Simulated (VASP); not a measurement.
# PbTe: molecular dynamics at constant enthalpy

PbTe, Fm-3m (no. 225), 8 atoms in the cell. PBEsol, molecular dynamics; PAW potentials Pb_d, Te (PBE set).

Ensemble: NpH; Starting temperature (K): 1200.

## Input

INCAR:
```
  GGA = PS
  PREC = Normal
  ENCUT = 320
  EDIFF = 1E-5
  NELMIN = 4
  NELM = 60
  ALGO = Normal
  LREAL = Auto
  LASPH = T
  ISMEAR = 0
  SIGMA = 0.05
  ISYM = 0
  LWAVE = F
  LCHARG = F
  IBRION = 0
  NSW = 100
  POTIM = 4.0
  TEBEG = 1200
  ISIF = 3
  MDALGO = 3
  LANGEVIN_GAMMA = 0 0
  LANGEVIN_GAMMA_L = 0
  PMASS = 20
  RANDOM_SEED = 779111 0 0
  KPAR = 4
  NCORE = 2
```

KPOINTS:
```
k-points
0
Monkhorst-Pack
  2 2 2
```

POSCAR:
```
TePb
1.0
    6.4620000000      0.0000000000      0.0000000000
    0.0000000000      6.4620000000      0.0000000000
    0.0000000000      0.0000000000      6.4620000000
Pb Te
4 4
Direct
    0.0000000000      0.0000000000      0.0000000000
    0.0000000000      0.5000000000      0.5000000000
    0.5000000000      0.0000000000      0.5000000000
    0.5000000000      0.5000000000      0.0000000000
    0.5000000000      0.0000000000      0.0000000000
    0.5000000000      0.5000000000      0.5000000000
    0.0000000000      0.0000000000      0.5000000000
    0.0000000000      0.5000000000      0.0000000000
```

Commands:
```
cat potpaw_PBE.64/Pb_d/POTCAR potpaw_PBE.64/Te/POTCAR > POTCAR
mpirun -np 8 vasp_std > vasp.out
```

## Result

- Mean volume (Å³/atom): 32.592
- Mean temperature (K): 590
- Spread of the conserved energy (meV/atom): 4.72
- Rise of the mean potential energy above the start (meV/atom): 99.1
- Mean pressure (GPa): 0.16
- Electronic steps per ionic step after the first: 6.5
- First-shell coordination: Pb-Pb 12.0, Pb-Te 6.0, Te-Te 12.0

Course of the run:

| Time (fs) | Temperature (K) | Potential energy less the first (meV/atom) | Conserved energy less the first (meV/atom) | Volume (Å³/atom) |
|---|---|---|---|---|
| 4 | 1168 | 0.0 | 0.00 | 33.730 |
| 36 | 829 | 59.9 | -0.45 | 31.192 |
| 64 | 570 | 105.6 | -0.76 | 31.971 |
| 96 | 342 | 145.7 | -1.10 | 35.195 |
| 124 | 575 | 104.1 | -1.31 | 34.630 |
| 156 | 790 | 64.8 | -2.50 | 30.317 |
| 188 | 796 | 63.0 | -3.10 | 30.865 |
| 216 | 452 | 124.2 | -3.05 | 34.589 |
| 248 | 335 | 144.8 | -3.25 | 34.573 |
| 280 | 375 | 137.4 | -3.60 | 31.309 |
| 308 | 674 | 83.9 | -3.98 | 31.730 |
| 340 | 763 | 67.9 | -4.19 | 33.923 |
| 368 | 742 | 71.3 | -4.55 | 32.901 |
| 400 | 554 | 104.4 | -4.65 | 31.194 |

REPORT:
```
MDALGO =   3
        LANGEVIN_GAMMA =     0.000    0.000
      LANGEVIN_GAMMA_L =     0.000
               SCALING =       0
                 CNEXP =     9.000   14.000
                 PMASS =    20.00000
   LATTICE_CONSTRAINTS =   T T T (X,Y,Z) = 9 degree(s) of freedom
           RANDOM_SEED =            779111                0                0

   original number of atomic DOF:         24
   number of independent constraints:      0
   number of active DOF:                  24

========================================
         MD step No.       1
========================================

  Atomic velocities initialized by STEP_tb

  Lattice velocities initialized by STEP_tb

   p_b>      0.000    -25.966      4.912    -21.054

   t_b>   1200.000   1201.031   1080.678   1168.207

  >Energies
                    E_tot             E_pot             E_kin               EPS                ES
   e_b>   -0.33652831E+02   -0.35313868E+02    0.16610373E+01    0.00000000E+00    0.00000000E+00

           RANDOM_SEED =            779111              132                0

[... steps left out ...]

========================================
         MD step No.     100
========================================

   p_b>      0.000     24.460      2.957     27.417

   t_b>   1200.000    651.259    296.285    554.448

  >Energies
                    E_tot             E_pot             E_kin               EPS                ES
   e_b>   -0.33690027E+02   -0.34478379E+02    0.78835212E+00    0.00000000E+00    0.00000000E+00

           RANDOM_SEED =            779111             6666                0
```

OSZICAR:
```
N       E                     dE             d eps       ncg     rms          rms(c)
DAV:   1     0.706706191930E+03    0.70671E+03   -0.26860E+04   384   0.115E+03
DAV:   2     0.385826065068E+02   -0.66812E+03   -0.64750E+03   416   0.376E+02
DAV:   3    -0.326742636104E+02   -0.71257E+02   -0.70492E+02   472   0.150E+02
DAV:   4    -0.354595533406E+02   -0.27853E+01   -0.27794E+01   464   0.356E+01
DAV:   5    -0.356001428005E+02   -0.14059E+00   -0.14057E+00   504   0.636E+00    0.858E+00
DAV:   6    -0.353214984876E+02    0.27864E+00   -0.56744E-01   536   0.420E+00    0.555E+00
DAV:   7    -0.353199364154E+02    0.15621E-02   -0.27900E-01   552   0.217E+00    0.104E+00
DAV:   8    -0.353134793434E+02    0.64571E-02   -0.55722E-02   512   0.148E+00    0.458E-01
DAV:   9    -0.353144888472E+02   -0.10095E-02   -0.60840E-03   544   0.553E-01    0.203E-01
DAV:  10    -0.353138459313E+02    0.64292E-03   -0.13304E-03   536   0.301E-01    0.534E-02
DAV:  11    -0.353138830929E+02   -0.37162E-04   -0.54321E-04   432   0.983E-02    0.479E-02
DAV:  12    -0.353138703474E+02    0.12746E-04   -0.10246E-04   376   0.608E-02    0.140E-02
[... left out ...]
[... last step whole ...]
       N       E                     dE             d eps       ncg     rms          rms(c)
DAV:   1    -0.344901561921E+02    0.11695E-01   -0.25921E-02   528   0.296E+00    0.517E-01
DAV:   2    -0.344822998282E+02    0.78564E-02   -0.97886E-03   496   0.133E+00    0.309E-01
DAV:   3    -0.344783155763E+02    0.39843E-02   -0.11498E-02   504   0.118E+00    0.831E-02
DAV:   4    -0.344784068442E+02   -0.91268E-04   -0.24463E-03   456   0.553E-01    0.499E-02
DAV:   5    -0.344783840250E+02    0.22819E-04   -0.68250E-05   472   0.773E-02    0.298E-02
DAV:   6    -0.344783789796E+02    0.50455E-05   -0.25411E-05   288   0.476E-02
    100 T=   554. E= -.33690027E+02 F= -.34478379E+02 E0= -.34478379E+02  EK= 0.78835E+00 SP= 0.00E+00 SK= 0.00E+00
```

Limits: 400 fs of 8 atoms are too short for converged averages.

VASP 6.6.1 took 118 s on 8 cores (AMD EPYC 9R45 (Zen 5)), a shared host.
